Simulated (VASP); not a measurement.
# VGe3: a set of VASP runs, part 2 of 4

Several runs on VGe3, each with its own level, job or cell. Left out of this account: 1 further run (ase bfgs: it ended without a result to show). The start is a cell from a database of measured crystal structures.

VASP 6.6.1, plane waves and PAW; the level of theory is named at each step.

Still holding for the runs below: The magnetic state follows from one typed start and may not be the lowest.

So far, pressure (GPa): step 2 (reference run) 28.1.

The database entry behind the starting cell is an old determination (1944), so it need not match the best structure at ambient conditions.

### Step 3. Relaxing cell and atoms (r2SCAN + D4, through ASE)

This step: r2SCAN with D4, spin-polarised from a ferromagnetic start; plane waves and PAW (Ge_d, V_sv) (VASP 6.6.1).

The start need not lie at this functional's minimum. ISIF = 3 frees volume, shape and positions, and EDIFFG sets the threshold on forces and stress at which the search stops. r2SCAN adds the kinetic-energy density, costs more than a GGA and is run with LASPH. A dispersion term adds the long-range attraction that semilocal functionals lack. D4 lets the coefficients depend on atomic charges too.

Contents of run.py:

```python
import numpy as np
from ase.calculators.vasp import Vasp
from ase.io import read

atoms = read('VGe3.xyz')

calc = Vasp(
    xc='r2scan',
    pp='PBE',
    prec='Accurate',
    encut=410,
    ediff=1e-06,
    nelm=100,
    ismear=-1,
    sigma=0.1,
    lreal=False,
    algo='Normal',
    ivdw=13,
    vdw_s6=1.0,
    vdw_s8=0.6018749,
    vdw_a1=0.51559235,
    vdw_a2=5.77342911,
    lasph=True,
    nbands=72,
    ispin=2,
    lmaxmix=4,
    lorbit=11,
    lwave=False,
    lcharg=False,
    kpar=4,
    ibrion=2,
    nsw=60,
    isif=3,
    ediffg=-0.01,
    pp_version='64',
    setups={'Ge': '_d', 'V': '_sv'},
    kpts=(5, 5, 5),
    gamma=True,
    txt='vasp.out',
    magmom=[0.0, 0.0, 0.0, 0.0, 0.0, 0.0, 2.0, 2.0],
)
atoms.calc = calc

print("energy (eV):", round(atoms.get_potential_energy(), 6))
print("Fermi level (eV):", round(calc.get_fermi_level(), 4))
print("forces (eV/A):")
print(np.round(atoms.get_forces(), 4))
print("stress (GPa, Voigt, tension positive):", np.round(atoms.get_stress() * 160.21766, 3))
print("magnetic moment (muB):", round(atoms.get_magnetic_moment(), 3))
print("cell (A, degrees):", np.round(atoms.cell.cellpar(), 4))
print("volume (A^3):", round(atoms.get_volume(), 4))
print("positions:")
print(np.round(atoms.get_scaled_positions(), 5))
```

Contents of VGe3.xyz:

```xyz
8
Lattice="4.6373035234 0.0000000000 0.0000000000 0.0000000000 4.6373035234 0.0000000000 0.0000000000 0.0000000000 4.6373035234" Properties=species:S:1:pos:R:3 pbc="T T T"
Ge     0.0000000000      2.3186517617      1.1593258808
Ge     0.0000000000      2.3186517617      3.4779776426
Ge     2.3186517617      1.1593258808      0.0000000000
Ge     3.4779776426      0.0000000000      2.3186517617
Ge     2.3186517617      3.4779776426      0.0000000000
Ge     1.1593258808      0.0000000000      2.3186517617
V      2.3186517617      2.3186517617      2.3186517617
V      0.0000000000      0.0000000000      0.0000000000
```

PAW data sets: Ge_d and V_sv (PBE family, release 64).

Launch:

```
$ export ASE_VASP_COMMAND="mpirun -np 4 vasp_std"
$ python run.py
```

Log:

```text
energy (eV): -110.32772
Fermi level (eV): 8.5654
forces (eV/A):
[[-0.  0.  0.]
 [-0.  0.  0.]
 [-0.  0. -0.]
 [-0. -0. -0.]
 [-0. -0. -0.]
 [ 0. -0. -0.]
 [-0.  0. -0.]
 [-0.  0. -0.]]
stress (GPa, Voigt, tension positive): [-0.044 -0.044 -0.044  0.     0.    -0.   ]
magnetic moment (muB): -3.844
cell (A, degrees): [ 5.0457  5.0457  5.0457 90.     90.     90.    ]
volume (A^3): 128.4626
positions:
[[0.   0.5  0.25]
 [0.   0.5  0.75]
 [0.5  0.25 0.  ]
 [0.75 0.   0.5 ]
 [0.5  0.75 0.  ]
 [0.25 0.   0.5 ]
 [0.5  0.5  0.5 ]
 [0.   0.   0.  ]]
```

Wall time 11 min (4 MPI ranks of AMD EPYC 7R43, shared host); peak memory 0.99 GiB.

ASE turned this into the INCAR:

```
ENCUT = 410.000000
SIGMA = 0.100000
VDW_S6 = 1.000000
VDW_S8 = 0.601875
VDW_A1 = 0.515592
VDW_A2 = 5.773429
EDIFF = 1.00e-06
EDIFFG = -1.00e-02
ALGO = Normal
METAGGA = R2SCAN
PREC = Accurate
IBRION = 2
ISIF = 3
ISMEAR = -1
ISPIN = 2
KPAR = 4
LMAXMIX = 4
LORBIT = 11
NBANDS = 72
NELM = 100
NSW = 60
IVDW = 13
MAGMOM = 6*0.0000 2*2.0000
LASPH = .TRUE.
LCHARG = .FALSE.
LWAVE = .FALSE.
LREAL = .FALSE.
```

ASE turned this into the KPOINTS:

```
KPOINTS created by Atomic Simulation Environment
0
Gamma
5 5 5
0 0 0
```

VASP's own log, vasp.out:

```text
[banner, memory and clock lines left out]
running    4 mpi-ranks, on    1 nodes
 distrk:  each k-point on    1 cores,    4 groups
 distr:  one band on    1 cores,    1 groups

 POSCAR found type information on POSCAR GeV
 POSCAR found :  2 types and       8 ions
|                                                                             |
|               ----> ADVICE to this user running VASP <----                  |
|                                                                             |
|     You enforced a specific xc type in the INCAR file but a different       |
|     [... a line on the potential file left out ...]
|     I HOPE YOU KNOW WHAT YOU ARE DOING!                                     |
|                                                                             |

 LDA part: xc-table for (None), standard interpolation
 POSCAR, INCAR and KPOINTS ok, starting setup
 FFT: planning ... GRIDC
 FFT: planning ... GRID_SOFT
 FFT: planning ... GRID
 WAVECAR not read
 entering main loop
       N       E                     dE             d eps       ncg     rms          rms(c)
DAV:   1     0.128268425294E+04    0.12827E+04   -0.39066E+04  3712   0.401E+03
DAV:   2     0.138867341581E+03   -0.11438E+04   -0.10886E+04  2936   0.997E+02
DAV:   3    -0.102642870023E+03   -0.24151E+03   -0.23194E+03  2968   0.265E+02
DAV:   4    -0.121505523859E+03   -0.18863E+02   -0.18425E+02  3312   0.813E+01
DAV:   5    -0.122004402655E+03   -0.49888E+00   -0.49780E+00  3200   0.160E+01    0.372E+01
DAV:   6    -0.109532035649E+03    0.12472E+02   -0.25925E+01  3000   0.317E+01    0.181E+01
DAV:   7    -0.106569578017E+03    0.29625E+01   -0.16258E+01  3000   0.245E+01    0.122E+01
DAV:   8    -0.106001368339E+03    0.56821E+00   -0.11856E+00  3088   0.648E+00    0.452E+00
DAV:   9    -0.106045957764E+03   -0.44589E-01   -0.10898E-01  3160   0.157E+00    0.198E+00
DAV:  10    -0.106051038887E+03   -0.50811E-02   -0.20654E-02  3272   0.660E-01    0.484E-01
DAV:  11    -0.106051856052E+03   -0.81717E-03   -0.83247E-03  3072   0.513E-01    0.273E-01
DAV:  12    -0.106052085228E+03   -0.22918E-03   -0.63779E-04  3256   0.120E-01    0.129E-01
DAV:  13    -0.106052167292E+03   -0.82064E-04   -0.17721E-04  3160   0.745E-02    0.443E-02
DAV:  14    -0.106052157227E+03    0.10065E-04   -0.23509E-05  2656   0.241E-02    0.103E-02
DAV:  15    -0.106052160936E+03   -0.37090E-05   -0.21156E-06  2304   0.747E-03    0.533E-03
DAV:  16    -0.106052161114E+03   -0.17763E-06   -0.56431E-07  1656   0.451E-03
   1 F= -.10742520E+03 E0= -.10736926E+03  d E =-.107425E+03  mag=     2.5075
 curvature:   0.00 expect dE= 0.000E+00 dE for cont linesearch  0.000E+00
 trial: gam= 0.00000 g(F)=  0.478E-46 g(S)=  0.131E+02 ort = 0.000E+00 (trialstep = 0.100E+01)
 search vector abs. value=  0.131E+02
 bond charge predicted
       N       E                     dE             d eps       ncg     rms          rms(c)
DAV:   1    -0.461494748687E+03   -0.35544E+03   -0.66355E+03  3592   0.130E+03    0.182E+02
DAV:   2    -0.333604789785E+03    0.12789E+03   -0.34875E+03  3512   0.235E+02    0.830E+01
DAV:   3    -0.165290900708E+03    0.16831E+03   -0.11801E+02  3408   0.760E+01    0.573E+01
DAV:   4    -0.209005460355E+03   -0.43715E+02   -0.38200E+02  3560   0.107E+02    0.101E+02
DAV:   5    -0.112386012916E+03    0.96619E+02   -0.45092E+02  3336   0.826E+01    0.348E+01
DAV:   6    -0.119395523776E+03   -0.70095E+01   -0.56077E+01  3096   0.294E+01    0.413E+01
DAV:   7    -0.115834384292E+03    0.35611E+01   -0.43483E+00  3096   0.793E+00    0.374E+01
DAV:   8    -0.115655268206E+03    0.17912E+00   -0.99882E-02  3248   0.101E+00    0.373E+01
DAV:   9    -0.117824913833E+03   -0.21696E+01   -0.18572E-01  3128   0.179E+00    0.409E+01
DAV:  10    -0.125288246431E+03   -0.74633E+01   -0.35409E+00  3032   0.638E+00    0.469E+01
DAV:  11    -0.136795615097E+03   -0.11507E+02   -0.23848E+00  3336   0.826E+00    0.603E+01
DAV:  12    -0.144669693061E+03   -0.78741E+01   -0.55763E+01  3000   0.320E+01    0.860E+01
DAV:  13    -0.808548875100E+02    0.63815E+02   -0.52886E+01  3088   0.312E+01    0.534E+01
DAV:  14    -0.755186753813E+02    0.53362E+01   -0.38290E+01  3296   0.212E+01    0.334E+01
DAV:  15    -0.940037012898E+02   -0.18485E+02   -0.15663E+01  3128   0.150E+01    0.358E+01
DAV:  16    -0.917371119946E+02    0.22666E+01   -0.56038E-01  3128   0.295E+00    0.365E+01
DAV:  17    -0.104982832393E+03   -0.13246E+02   -0.37519E+01  3096   0.250E+01    0.192E+01
DAV:  18    -0.106688586742E+03   -0.17058E+01   -0.23401E+00  3104   0.571E+00    0.139E+01
DAV:  19    -0.107599376695E+03   -0.91079E+00   -0.88463E-01  3264   0.316E+00    0.826E+00
DAV:  20    -0.108036786505E+03   -0.43741E+00   -0.56352E-01  3136   0.293E+00    0.353E+00
DAV:  21    -0.108248917462E+03   -0.21213E+00   -0.58663E-01  3184   0.271E+00    0.482E+00
DAV:  22    -0.108075297432E+03    0.17362E+00   -0.68880E-01  3144   0.316E+00    0.489E+00
DAV:  23    -0.108164150599E+03   -0.88853E-01   -0.97812E-02  3024   0.958E-01    0.406E+00
DAV:  24    -0.108277618249E+03   -0.11347E+00   -0.10593E-01  3176   0.985E-01    0.237E+00
DAV:  25    -0.108275489683E+03    0.21286E-02   -0.55036E-02  3160   0.598E-01    0.193E+00
DAV:  26    -0.108264086222E+03    0.11403E-01   -0.87585E-03  3128   0.340E-01    0.185E+00
DAV:  27    -0.108263229617E+03    0.85660E-03   -0.19692E-02  2984   0.500E-01    0.191E+00
DAV:  28    -0.108255897805E+03    0.73318E-02   -0.25212E-02  3032   0.449E-01    0.112E+00
DAV:  29    -0.108269360494E+03   -0.13463E-01   -0.79926E-03  3064   0.244E-01    0.112E+00
DAV:  30    -0.108268244324E+03    0.11162E-02   -0.11430E-03  3024   0.148E-01    0.103E+00
DAV:  31    -0.108265051362E+03    0.31930E-02   -0.56006E-03  3064   0.284E-01    0.576E-01
DAV:  32    -0.108265564122E+03   -0.51276E-03   -0.20695E-03  3120   0.150E-01    0.370E-01
DAV:  33    -0.108266213260E+03   -0.64914E-03   -0.10857E-03  3096   0.112E-01    0.289E-01
DAV:  34    -0.108266073465E+03    0.13980E-03   -0.22261E-03  3160   0.159E-01    0.134E-01
DAV:  35    -0.108266276925E+03   -0.20346E-03   -0.21163E-04  2752   0.572E-02    0.859E-02
DAV:  36    -0.108266268088E+03    0.88374E-05   -0.90933E-05  2656   0.346E-02    0.524E-02
DAV:  37    -0.108266279114E+03   -0.11026E-04   -0.53747E-05  2536   0.275E-02    0.374E-02
DAV:  38    -0.108266263203E+03    0.15911E-04   -0.86327E-06  2728   0.110E-02    0.223E-02
DAV:  39    -0.108266267874E+03   -0.46713E-05   -0.25533E-06  2208   0.555E-03    0.138E-02
DAV:  40    -0.108266269432E+03   -0.15580E-05   -0.41936E-06  2256   0.639E-03    0.714E-03
DAV:  41    -0.108266264763E+03    0.46691E-05   -0.97106E-07  1816   0.342E-03    0.384E-03
DAV:  42    -0.108266261186E+03    0.35767E-05   -0.31494E-07  1536   0.159E-03    0.153E-03
DAV:  43    -0.108266259423E+03    0.17629E-05   -0.70494E-08  1464   0.101E-03    0.717E-04
DAV:  44    -0.108266259685E+03   -0.26189E-06   -0.86931E-09  1464   0.442E-04
   2 F= -.10918285E+03 E0= -.10911057E+03  d E =-.175765E+01  mag=    -5.3190
 trial-energy change:   -1.757649  1 .order   -3.716065  -13.110268    5.678138
 step:   0.5426(harm=  0.6978)  dis= 0.00000  next Energy=  -110.668995 (dE=-0.324E+01)
 bond charge predicted
       N       E                     dE             d eps       ncg     rms          rms(c)
DAV:   1    -0.169736096340E+03   -0.61470E+02   -0.74698E+02  3424   0.201E+02    0.592E+01
DAV:   2    -0.132400838487E+03    0.37335E+02   -0.11996E+02  3368   0.109E+02    0.397E+01
DAV:   3    -0.121901494176E+03    0.10499E+02   -0.10323E+02  3040   0.581E+01    0.282E+01
DAV:   4    -0.109166205888E+03    0.12735E+02   -0.19587E+01  3136   0.257E+01    0.717E+00
DAV:   5    -0.108862137927E+03    0.30407E+00   -0.21779E+00  3160   0.668E+00    0.564E+00
DAV:   6    -0.109128992964E+03   -0.26686E+00   -0.66685E-01  3112   0.455E+00    0.262E+00
DAV:   7    -0.109264209915E+03   -0.13522E+00   -0.21113E-01  3232   0.206E+00    0.138E+00
DAV:   8    -0.109292770193E+03   -0.28560E-01   -0.38528E-02  3272   0.702E-01    0.476E-01
DAV:   9    -0.109295237171E+03   -0.24670E-02   -0.81662E-03  3048   0.440E-01    0.243E-01
DAV:  10    -0.109295791124E+03   -0.55395E-03   -0.10027E-03  3112   0.133E-01    0.123E-01
DAV:  11    -0.109295792210E+03   -0.10864E-05   -0.40582E-04  3040   0.992E-02    0.596E-02
DAV:  12    -0.109295908593E+03   -0.11638E-03   -0.13700E-04  2968   0.476E-02    0.220E-02
DAV:  13    -0.109295914800E+03   -0.62063E-05   -0.17670E-05  2952   0.245E-02    0.932E-03
DAV:  14    -0.109295917355E+03   -0.25553E-05   -0.24985E-06  2376   0.780E-03    0.426E-03
DAV:  15    -0.109295920160E+03   -0.28050E-05   -0.79852E-07  1704   0.459E-03    0.161E-03
DAV:  16    -0.109295920427E+03   -0.26671E-06   -0.16824E-07  1456   0.241E-03
   3 F= -.11039508E+03 E0= -.11032772E+03  d E =-.296988E+01  mag=    -3.8442
 curvature:  -0.26 expect dE=-0.583E-05 dE for cont linesearch -0.583E-05
 trial: gam=-0.00131 g(F)=  0.784E-46 g(S)=  0.227E-04 ort = 0.172E-01 (trialstep = 0.909E+00)
 search vector abs. value=  0.139E-09
 reached required accuracy - stopping structural energy minimisation
```

From OUTCAR (step 3):

```text
  LATTYP: Found a simple cubic cell.
 ALAT       =     4.6373035234

 Found     10 irreducible k-points:

   k-points           NKPTS =     10   k-points in BZ     NKDIM =     10   number of bands    NBANDS=     72

   ENCUT  =  410.0 eV  30.13 Ry    5.49 a.u.   7.66  7.66  7.66*2*pi/ulx,y,z

   NELECT =     110.0000    total number of electrons

 E-fermi :   8.5654

 spin component 1
 k-point     1 :       0.0000    0.0000    0.0000
  band No.  band energies     occupation
    ...
     49       5.7811      1.00000
     50       5.7811      1.00000
     51       6.3622      1.00000
     52       6.3622      1.00000
     53       6.3622      1.00000
     54       9.2897      0.00071
     55       9.2897      0.00071
     56       9.2897      0.00071
     57       9.3512      0.00039
     58       9.3512      0.00039
    ...

 k-point     2 :       0.2000    0.0000    0.0000
  band No.  band energies     occupation
    ...
     50       6.5708      1.00000
     51       7.5073      0.99997
     52       7.5073      0.99997
     53       7.5107      0.99997
     54       8.1539      0.98394
     55       8.9070      0.03178
     56       9.2820      0.00077
     57       9.2820      0.00077
     58       9.6663      0.00002
     59       9.6663      0.00002
    ...

 k-point     3 :       0.4000    0.0000    0.0000
  band No.  band energies     occupation
    ...
     50       7.0496      1.00000
     51       7.1675      1.00000
     52       8.0400      0.99480
     53       8.2891      0.94061
     54       8.2891      0.94061
     55       9.2594      0.00097
     56       9.2594      0.00097
     57       9.7231      0.00001
     58      10.5083      0.00000
     59      10.5083      0.00000
    ...

 k-point     4 :       0.2000    0.2000    0.0000
  band No.  band energies     occupation
    ...
     50       6.0004      1.00000
     51       6.8920      1.00000
     52       7.8218      0.99941
     53       8.0671      0.99319
     54       8.4777      0.70619
     55       8.8121      0.07820
     56       9.1232      0.00376
     57       9.5250      0.00007
     58       9.5485      0.00005
     59       9.7763      0.00001
    ...

  DFT-D4 for vdW energy calculation

  Edisp (eV):   -1.09916

  Total       0.03542     0.03542     0.03542     0.00000    -0.00000    -0.00000
  in kB       0.44171     0.44171     0.44171     0.00000    -0.00000    -0.00000
  external pressure =        0.44 kB  Pullay stress =        0.00 kB

  energy-cutoff  :      410.00
  volume of cell :      128.46
      direct lattice vectors                 reciprocal lattice vectors
     5.045748134  0.000000000 -0.000000000     0.198186666  0.000000000 -0.000000000
    -0.000000000  5.045748134  0.000000000    -0.000000000  0.198186666 -0.000000000
     0.000000000  0.000000000  5.045748134     0.000000000 -0.000000000  0.198186666

 POSITION                                       TOTAL-FORCE (eV/Angst)
 -----------------------------------------------------------------------------------
     -0.00000      2.52287      1.26144        -0.000000      0.000000      0.000000
      0.00000      2.52287      3.78431        -0.000000      0.000000      0.000000
      2.52287      1.26144      0.00000        -0.000000      0.000000     -0.000000
      3.78431      0.00000      2.52287        -0.000000     -0.000000     -0.000000
      2.52287      3.78431      0.00000        -0.000000     -0.000000     -0.000000
      1.26144      0.00000      2.52287         0.000000     -0.000000     -0.000000
      2.52287      2.52287      2.52287        -0.000000      0.000000     -0.000000
      0.00000      0.00000      0.00000        -0.000000      0.000000     -0.000000
 -----------------------------------------------------------------------------------
    total drift:                                0.000000      0.000000     -0.000000

  FREE ENERGIE OF THE ION-ELECTRON SYSTEM (eV)
  ---------------------------------------------------
  free  energy   TOTEN  =      -110.3950785074 eV

  energy  without entropy=     -110.2603607356  energy(sigma->0) =     -110.32771962

 reached required accuracy - stopping structural energy minimisation

 total charge
# of ion       s       p       d       tot
------------------------------------------
    1        1.173   1.118  10.057  12.348
    2        1.173   1.118  10.057  12.348
    3        1.173   1.118  10.057  12.348
    4        1.173   1.118  10.057  12.348
    5        1.173   1.118  10.057  12.348
    6        1.173   1.118  10.057  12.348
    7        2.192   6.139   3.068  11.399
    8        2.192   6.139   3.068  11.399
--------------------------------------------------
tot         11.424  18.985  66.475  96.884

 magnetization (x)
# of ion       s       p       d       tot
------------------------------------------
    1        0.011   0.030  -0.004   0.037
    2        0.011   0.030  -0.004   0.037
    3        0.011   0.030  -0.004   0.037
    4        0.011   0.030  -0.004   0.037
    5        0.011   0.030  -0.004   0.037
    6        0.011   0.030  -0.004   0.037
    7       -0.033  -0.029  -1.764  -1.825
    8       -0.033  -0.029  -1.764  -1.825
--------------------------------------------------
tot         -0.001   0.126  -3.554  -3.430

[... 3 parts as in an earlier step ...]

[... 11 further parts left out ...]
```

CONTCAR:

```
Ge V
   1.00000000000000
     5.0457481339586332    0.0000000000000000   -0.0000000000000000
    -0.0000000000000000    5.0457481339586332    0.0000000000000000
     0.0000000000000000    0.0000000000000000    5.0457481339586332
  Ge              V
     6     2
Direct
     0.0000000000000000    0.5000000000000000    0.2499999999892211
     0.0000000000000000    0.5000000000000000    0.7500000000107789
     0.5000000000000000    0.2499999999892211    0.0000000000000000
     0.7500000000107789    0.0000000000000000    0.5000000000000000
     0.5000000000000000    0.7500000000107789    0.0000000000000000
     0.2499999999892211    0.0000000000000000    0.5000000000000000
     0.5000000000000000    0.5000000000000000    0.5000000000000000
     0.0000000000000000    0.0000000000000000    0.0000000000000000
```

The k-mesh is coarse for a metal. SCAN-type functionals tend to overstate the moments of itinerant magnets. The PAW data sets were made with PBE, which is usual practice but a small mismatch for other functionals. After so large a change of volume the plane waves of the start cell no longer fit, so the final stress carries a basis-set error. Dispersion corrections of this kind ignore metallic screening and tend to overbind metals. The run keeps the 48 symmetry operations of its start, so it cannot find a distortion of lower symmetry.

Step by step:

```
step  energy less that of the first step (eV)  largest force (eV/Å)  pressure (GPa)  volume (Å³)
   1                                   0.0000                0.0000           43.25        99.72
   2                                  -1.7576                0.0000          -11.93       156.60
   3                                  -2.9699                0.0000            0.04       128.46
```

```
conventional cell, symmetrised  before  after   change
                         a (Å)   4.637  5.046   +8.8 %
                         b (Å)   4.637  5.046   +8.8 %
                         c (Å)   4.637  5.046   +8.8 %
              volume (Å³/atom)   12.47  16.06  +28.8 %
```

The relaxed structure:

```xyz
8
Lattice="5.0457 0.0000 0.0000 0.0000 5.0457 0.0000 0.0000 0.0000 5.0457" Properties=species:S:1:pos:R:3 pbc="T T T"
Ge    0.0000    2.5229    1.2614
Ge    0.0000    2.5229    3.7843
Ge    2.5229    1.2614    0.0000
Ge    3.7843    0.0000    2.5229
Ge    2.5229    3.7843    0.0000
Ge    1.2614    0.0000    2.5229
V     2.5229    2.5229    2.5229
V     0.0000    0.0000    0.0000
```

Numbers from this step:

- irreducible k-points: 10
- free energy (TOTEN): -110.3951 eV
- energy at zero smearing: -110.3277 eV
- Fermi energy: 8.565 eV
- pressure: 0.04417 GPa
- moment of the cell, from the last line of the log: -3.844 μB
- SCF cycles over all ionic steps: 76

Spin moment in the PAW sphere by atom:

```
atom  spin moment in the PAW sphere (μB)
 Ge1                                0.04
 Ge2                                0.04
 Ge3                                0.04
 Ge4                                0.04
 Ge5                                0.04
 Ge6                                0.04
  V7                               -1.82
  V8                               -1.82
```

It ends with forces that vanish by symmetry and a pressure of 0.04 GPa.

[end of part 2 of 4]

[Lines on the potential files, build, host, timing and source positions are cut from VASP's logs without a mark.]

[Logs are printed without paths, hosts, clocks, repeated set-up lines and the standing remarks that a program may print on its own settings, such as how far it seeks lower states.]

[Hosts, paths, dates, database ids (printed as entryN), source tags and the programs' standing remarks are cut or masked in the printed files.]

[A measured line is paired with the nearest computed mode of its activity, which favours agreement.]

[In band tables of VASP the shares of atoms and orbitals are scaled to a sum of 1 inside the atoms' spheres.]
